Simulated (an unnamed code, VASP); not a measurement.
# ZrRu in two plane-wave programs, part 2 of 2

One calculation is typed for both programs; each brings its own data sets and cutoff. How far apart do they land?  The structure shown is the end of the VASP relaxation below.

VASP 6.6.1 and the unnamed code.

So far: Starting point; VASP: relaxation, PBE with D3(BJ).

**3. The unnamed code: single point, PBE with D3(BJ)**

Level of this step: the unnamed code beside VASP: Kohn-Sham DFT, plane waves, PBE with D3(BJ) (unnamed code).

The unnamed code runs on its default PAW (the set named soft_2) files.

The same cell, functional, mesh and smearing now go to the unnamed code, which takes its cutoff from its data sets.

input.yaml

```yaml
crystal:
  lattice:
    - [3.25, 0.0, 0.0]
    - [0.0, 4.59619408, 0.0]
    - [0.0, 0.0, 24.19238816]
  atoms:
    - { symbol: Zr, position: [0.5, 0.0, 0.31001487] }
    - { symbol: Zr, position: [0.5, 0.5, 0.40500743] }
    - { symbol: Zr, position: [0.5, 0.0, 0.50022937] }
    - { symbol: Zr, position: [0.5, 0.5, 0.59540304] }
    - { symbol: Zr, position: [0.5, 0.0, 0.69136356] }
    - { symbol: Ru, position: [0.0, 0.5, 0.31001487] }
    - { symbol: Ru, position: [0.0, 0.0, 0.40500743] }
    - { symbol: Ru, position: [0.0, 0.5, 0.49946779] }
    - { symbol: Ru, position: [0.0, 0.0, 0.5950085] }
    - { symbol: Ru, position: [0.0, 0.5, 0.68236945] }
hamiltonian:
  xc: pbe
  pseudopotentials: { kind: paw }
  dispersion: d3bj
kpoints:
  mp_grid: { grid: [6, 4, 1] }
scf:
  occupations: { method: methfessel_paxton, width: 0.1 }
  n_extra_bands: 6
efield:
  axis: 3
  dipole_correction: true
  ramp_width: 0.04
output:
  forces: true
  eigenvalues: true
```

Run with:

```console
> dft run input.yaml --threads 4 --pin off --max-ram 9216MiB --backend cpu --events-out ev --progress --plain --runs-dir out
```

Numbers of over 12 decimals in the logs are rounded to 6 here.

Log:

```text
scf.n_extra_bands = 6 over 70 filled bands (N_el = 140.0): the run solves 76 bands
Engine: dft, aarch64-unknown-linux-gnu
Pseudopotentials: kind: paw
Pseudopotential: Zr, paw, valence charge 12, recommended cutoff 420 eV (normal), Zr.paw
Pseudopotential: Ru, paw, valence charge 16, recommended cutoff 420 eV (normal), Ru.paw
Functional definition: PBE
  parameter kappa = 0.804
  parameter beta = 0.066725
  exchange = pbe_x(kappa = kappa, mu = beta*pi^2/3)
  correlation = pbe_c(beta = beta)
Crystal: 10 atoms, lattice volume = 361.377 Å³
Basis set: ecut = 420 eV, 7125 PW (Γ), exchange–correlation on 48×64×324 points (8 copies of the dense FFT grid, shifted against one another)
Bands: 76, of which v1, the nominal top of the filled ones, is band 70 counted from 1 (69 counted from 0)
Symmetry: 4 space group operations
Space group: Pmm2 (ITA 25), of the structure as read, at distance tolerance 7.1e-5 Å
k-points: 12 of 24
Non-local potential: Zr, projectors of the file, l = 0: 3, l = 1: 2, l = 2: 2, l = 3: 2
Non-local potential: Ru, projectors of the file, l = 0: 3, l = 1: 2, l = 2: 2, l = 3: 1
PAW form: soft (Blöchl's): semilocal exchange-correlation on the pseudo side does not see the compensation charge
PAW one-centre angular grid: Zr, 590 points (default); XC on 64 Gauss nodes
PAW one-centre angular grid: Ru, 590 points (default); XC on 64 Gauss nodes
Initial density: superposition of atomic densities (neutral atoms: chi_scale 0, normalization atom), corrected by the library's trained network
Initial wavefunctions: pseudopotential atomic-orbital guess
Functional: x = pbe(κ = 0.804, μ = 0.219515), c = pbe(β = 0.066725)
SCF iter   1: F=—  HF=-50319.778361 eV  |F-HF|=—  |Δ(HF+E_count)|=         —  Δρ=4.79e-3  dr2=4.44e-1  ethr=1.77e-3  p=0.014 e·Å  D=7.18e-3 V/Å  ΔV_dip=-0.17 eV  dr2_dipole=1.79e-1  V_vac-E_F(+/−)=4.25/4.43 eV  ⟨swp⟩=8.3  Hψ=4173  notcnv=0
efield: sawtooth ramp at fractional position 0.9807 (placed from the atoms, in the widest stretch of the axis that holds none; the zero of the levels goes with the place), width 0.0400; the density the first Hamiltonian is built on has a dipole p = 0.014 e·Å; the dipole correction subtracts the counter field D = 7.18e-3 V/Å, which shifts the + side's vacuum level by -0.17 eV against the − side's; the planar-averaged density in the ramp window peaks in size at 6.1e-5 e/Å³
preconditioner: auto → LDOS  [insulator: Δε(μ)=0.080 eV  Ē_g=3.242 eV  σ=0.100 eV  W_gap=0.56  n_scr=68 (ndim 8)  ℏωp=15.1 eV  f_vac=0.465  D(μ)=3.58/eV (n_scr^D=10)  ε∞_Penn≈22.8  β→1.0]
SCF iter   2: F=—  HF=-50319.782219 eV  |F-HF|=—  |Δ(HF+E_count)|=   3.86e-3  S|Δr|=    0.00e0  Δρ=4.38e-3  dr2=2.22e-1  ethr=3.17e-4  p=0.022 e·Å  D=1.10e-2 V/Å  ΔV_dip=-0.27 eV  dr2_dipole=2.95e-2  V_vac-E_F(+/−)=4.13/4.39 eV  ⟨swp⟩=2.0  Hψ=1270  notcnv=0  defer=4
SCF iter   3: F=—  HF=-50319.778766 eV  |F-HF|=—  |Δ(HF+E_count)|=   3.45e-3  S|Δr|=    0.00e0  Δρ=3.78e-3  dr2=1.26e-1  ethr=1.59e-4  p=0.025 e·Å  D=1.27e-2 V/Å  ΔV_dip=-0.31 eV  dr2_dipole=1.11e-2  V_vac-E_F(+/−)=4.12/4.43 eV  ⟨swp⟩=2.0  Hψ=1311  notcnv=0  defer=4
SCF iter   4: F=—  HF=-50319.769068 eV  |F-HF|=—  |Δ(HF+E_count)|=   9.70e-3  S|Δr|=    0.00e0  Δρ=1.42e-3  dr2=2.72e-2  ethr=8.98e-5  p=0.018 e·Å  D=8.88e-3 V/Å  ΔV_dip=-0.21 eV  dr2_dipole=1.16e-2  V_vac-E_F(+/−)=4.12/4.34 eV  ⟨swp⟩=2.0  Hψ=1243  notcnv=0  defer=4
SCF iter   5: F=—  HF=-50319.767501 eV  |F-HF|=—  |Δ(HF+E_count)|=   1.57e-3  S|Δr|=    0.00e0  Δρ=4.78e-4  dr2=3.17e-3  ethr=1.94e-5  p=0.022 e·Å  D=1.10e-2 V/Å  ΔV_dip=-0.27 eV  dr2_dipole=2.76e-4  V_vac-E_F(+/−)=4.11/4.38 eV  ⟨swp⟩=2.2  Hψ=1192  notcnv=0  defer=4
SCF iter   6: F=—  HF=-50319.767398 eV  |F-HF|=—  |Δ(HF+E_count)|=   1.03e-4  S|Δr|=    0.00e0  Δρ=1.96e-4  dr2=5.20e-4  ethr=2.27e-6  p=0.022 e·Å  D=1.12e-2 V/Å  ΔV_dip=-0.27 eV  dr2_dipole=1.43e-4  V_vac-E_F(+/−)=4.10/4.38 eV  ⟨swp⟩=2.3  Hψ=1299  notcnv=0  defer=4
SCF iter   7: F=—  HF=-50319.767408 eV  |F-HF|=—  |Δ(HF+E_count)|=   1.01e-5  S|Δr|=    0.00e0  Δρ=1.29e-4  dr2=1.15e-4  ethr=3.72e-7  p=0.023 e·Å  D=1.15e-2 V/Å  ΔV_dip=-0.28 eV  dr2_dipole=2.40e-5  V_vac-E_F(+/−)=4.10/4.38 eV  ⟨swp⟩=2.2  Hψ=1266  notcnv=0  defer=4
SCF iter   8: F=—  HF=-50319.767440 eV  |F-HF|=—  |Δ(HF+E_count)|=   3.16e-5  S|Δr|=    0.00e0  Δρ=6.23e-5  dr2=3.19e-5  ethr=8.19e-8  p=0.024 e·Å  D=1.19e-2 V/Å  ΔV_dip=-0.29 eV  dr2_dipole=3.93e-6  V_vac-E_F(+/−)=4.09/4.38 eV  ⟨swp⟩=2.0  Hψ=1248  notcnv=0  defer=4
SCF iter   9: F=—  HF=-50319.768203 eV  |F-HF|=—  |Δ(HF+E_count)|=   7.63e-4  S|Δr|=    0.00e0  Δρ=3.53e-5  dr2=1.49e-5  ethr=2.28e-8  p=0.024 e·Å  D=1.21e-2 V/Å  ΔV_dip=-0.29 eV  dr2_dipole=2.07e-7  V_vac-E_F(+/−)=4.09/4.38 eV  ⟨swp⟩=2.2  Hψ=1268  notcnv=0  defer=3
SCF iter  10: F=—  HF=-50319.768203 eV  |F-HF|=—  |Δ(HF+E_count)|=   4.47e-7  S|Δr|=    0.00e0  Δρ=1.87e-5  dr2=2.03e-6  ethr=1.06e-8  p=0.024 e·Å  D=1.22e-2 V/Å  ΔV_dip=-0.29 eV  dr2_dipole=2.43e-7  V_vac-E_F(+/−)=4.09/4.38 eV  ⟨swp⟩=2.3  Hψ=1263  notcnv=0  defer=3
SCF iter  11: F=—  HF=-50319.768204 eV  |F-HF|=—  |Δ(HF+E_count)|=   1.11e-6  S|Δr|=    0.00e0  Δρ=1.11e-5  dr2=9.30e-7  ethr=1.45e-9  p=0.024 e·Å  D=1.22e-2 V/Å  ΔV_dip=-0.30 eV  dr2_dipole=1.50e-7  V_vac-E_F(+/−)=4.09/4.38 eV  ⟨swp⟩=2.9  Hψ=1377  notcnv=0  defer=3
SCF iter  12: F=—  HF=-50319.768205 eV  |F-HF|=—  |Δ(HF+E_count)|=   4.27e-7  S|Δr|=    0.00e0  Δρ=6.37e-6  dr2=2.42e-7  ethr=6.64e-10  p=0.024 e·Å  D=1.22e-2 V/Å  ΔV_dip=-0.30 eV  dr2_dipole=5.62e-8  V_vac-E_F(+/−)=4.08/4.38 eV  ⟨swp⟩=2.0  Hψ=1249  notcnv=0  defer=3
SCF iter  13: F=—  HF=-50319.768205 eV  |F-HF|=—  |Δ(HF+E_count)|=   1.20e-7  S|Δr|=    0.00e0  Δρ=4.66e-6  dr2=2.03e-7  ethr=7.14e-11  p=0.024 e·Å  D=1.23e-2 V/Å  ΔV_dip=-0.30 eV  dr2_dipole=5.64e-8  V_vac-E_F(+/−)=4.08/4.38 eV  ⟨swp⟩=9.5  Hψ=3712  notcnv=0
SCF iter  14: F=-50319.768205 eV  HF=-50319.768205 eV  |F-HF|=1.07e-8  |Δ(HF+E_count)|=   1.64e-8  S|Δr|=    0.00e0  Δρ=2.18e-6  dr2=2.33e-8  ethr=7.14e-11  p=0.024 e·Å  D=1.23e-2 V/Å  ΔV_dip=-0.30 eV  dr2_dipole=2.67e-10  V_vac-E_F(+/−)=4.08/4.38 eV  ⟨swp⟩=2.9  Hψ=3121  notcnv=0
SCF 1 converged in 14 iterations: F = -50319.768205 eV  dr2 = 2.33e-8
  greatest PAW one-centre occupation: 0.999 electrons in one spin orbital (limit 2), on the Ru atom at site 5 (counted from 0), in its partial waves of l = 0
SCF converged after 14 iterations
Stability not checked: this state was not tested for a lower state beside it, because cold or Methfessel-Paxton smearing, or corrected tetrahedra, fill the levels in a way that the test cannot read (fill_not_monotonic; see scf.lower_state_search)
Free energy (F): -50319.768205 eV
Harris-Foulkes:  -50319.768205 eV  (|F-HF|=1.07e-8)
Internal energy: -50319.775876 eV  (E = F + TS)
E sigma→0 (E₀):  -50319.770123 eV
Entropy (-TS):   0.007671 eV (0.767 meV/atom)
Fermi energy:    6.793877 eV
Dipole field:    D = 0.012271 V/Å  (p = 0.024507 e·Å, saw-weighted, corrected)
Work function:   Φ+ = 4.0843 eV   Φ− = 4.3812 eV
Levels:          The Fermi level and band energies are counted from a zero that moves with the ramp; work functions are not
--- Per-component energies (eV) ---
  E_band       = -2474.993380
  E_kinetic    = 4248.628890
  E_local      = -147084.534258  (includes V_loc(G=0)·N_el)
  E_nonlocal   = 2119.617360
  E_hartree    = 70954.781836
  E_xc         = -1761.958983
  E_vxc        = -2151.401098  (∫ρ·V_xc dr)
  E_paw        = -32077.325527  (= ΣΔE_a)
  E_vpaw       = -1516.941818  (= ΣTr[D̂ρ^β])
  E_aug_tail   = -0.000792  (compensation charges beyond the density's cutoff)
  E_efield     = 0.000150  (sawtooth field / dipole correction)
  E_vefield    = 0.060382  (∫n·V_field dr)
  E_ewald      = 53285.721496
  E_disp       = -4.706048  (pairwise vdW)
  E_smearing   = 0.007671  (= −TS)
  E_closure    = -0.000000  (closes the sum)
  Σ components = -50319.768205   (vs F -50319.768205, Δ=0.00e0)
--- Forces (eV/Å), atoms counted from 1 ---
  atom   1  Zr    -0.00000000     0.00000000    -0.44609116
  atom   2  Zr    -0.00000000     0.00000000    -0.73182169
  atom   3  Zr    -0.00000000     0.00000000    -0.00671172
  atom   4  Zr     0.00000000     0.00000000     0.01091973
  atom   5  Zr    -0.00000000     0.00000000    -0.02475513
  atom   6  Ru     0.00000000     0.00000000     1.36994465
  atom   7  Ru    -0.00000000     0.00000000    -0.16275762
  atom   8  Ru     0.00000000     0.00000000     0.02137385
  atom   9  Ru     0.00000000     0.00000000     0.00318598
  atom  10  Ru    -0.00000000     0.00000000    -0.03323225
  max |Σ_I F_I| component: 5.46e-5 eV/Å
--- Band table (eV; the first three rows and the last of 12) ---
  k-point 0: bands = [... 66 lower, 5.9032, 6.1379, 6.6906, 6.8994, 7.8033, 7.9040, 8.1275, 8.2621, ... 2 higher]
  k-point 1: bands = [... 66 lower, 5.9075, 6.0611, 6.1299, 6.5778, 6.9451, 7.2508, 7.2848, 7.4619, ... 2 higher]
  k-point 2: bands = [... 66 lower, 5.7691, 5.9796, 6.1095, 6.1896, 6.2620, 6.4060, 6.4338, 7.0125, ... 2 higher]
  k-point 11: bands = [... 66 lower, 6.9123, 7.4109, 7.4853, 7.4880, 7.5427, 7.7178, 7.9323, 8.1153, ... 2 higher]
```

Run time: 11 s. Hardware: 4 threads of Arm Neoverse V2, shared host; peak memory 0.94 GiB; 41 s of CPU time.

**4. Differences**

Known differences besides the PAW data sets themselves: the data sets hold 140 valence electrons in the unnamed code (default PAW (the set named soft_2) files) and 130 in VASP; the cutoff is 420 eV in the unnamed code and 300 eV in VASP (PREC = Normal); VASP leaves aspherical gradient terms in its spheres out (LASPH is not set), the unnamed code keeps them. Total energies have different zeros and are not compared.

Forces (eV/Å; atoms numbered as in POSCAR):

```
atom       unnamed x, y, z          VASP x, y, z
 Zr1  0.000, 0.000, -0.446  0.000, 0.000, -0.460
 Zr2  0.000, 0.000, -0.732  0.000, 0.000, -0.731
 Zr3  0.000, 0.000, -0.007  0.000, 0.000, -0.008
 Zr4   0.000, 0.000, 0.011   0.000, 0.000, 0.000
 Zr5  0.000, 0.000, -0.025  0.000, 0.000, -0.008
 Ru6   0.000, 0.000, 1.370   0.000, 0.000, 1.347
 Ru7  0.000, 0.000, -0.163  0.000, 0.000, -0.161
 Ru8   0.000, 0.000, 0.021   0.000, 0.000, 0.018
 Ru9   0.000, 0.000, 0.003   0.000, 0.000, 0.004
Ru10  0.000, 0.000, -0.033  0.000, 0.000, -0.002
```

The forces differ by 8.4 meV/Å r.m.s., which is 2.9 % of the r.m.s. force of 0.29 eV/Å (both taken over all components, held atoms included).

**5. Results**

| Item | Value |
| --- | --- |
| r.m.s. force difference (single point, PBE with D3(BJ)) | 2.9 % of the r.m.s. force |

**Reading.** The r.m.s. force difference is 2.9 % of the r.m.s. force (single point, PBE with D3(BJ)), at about the 3 % picked in this series as the mark of a large difference. How closely two codes agree says nothing of how well the functional describes the real material.

[Lines on the potential files, build, host, timing and source positions are cut from VASP's logs without a mark.]

[Logs are printed without paths, hosts, clocks, repeated set-up lines and the standing remarks that a program may print on its own settings, such as how far it seeks lower states.]

[Hosts, paths, dates, database ids (printed as entryN), source tags and the programs' standing remarks are cut or masked in the printed files.]
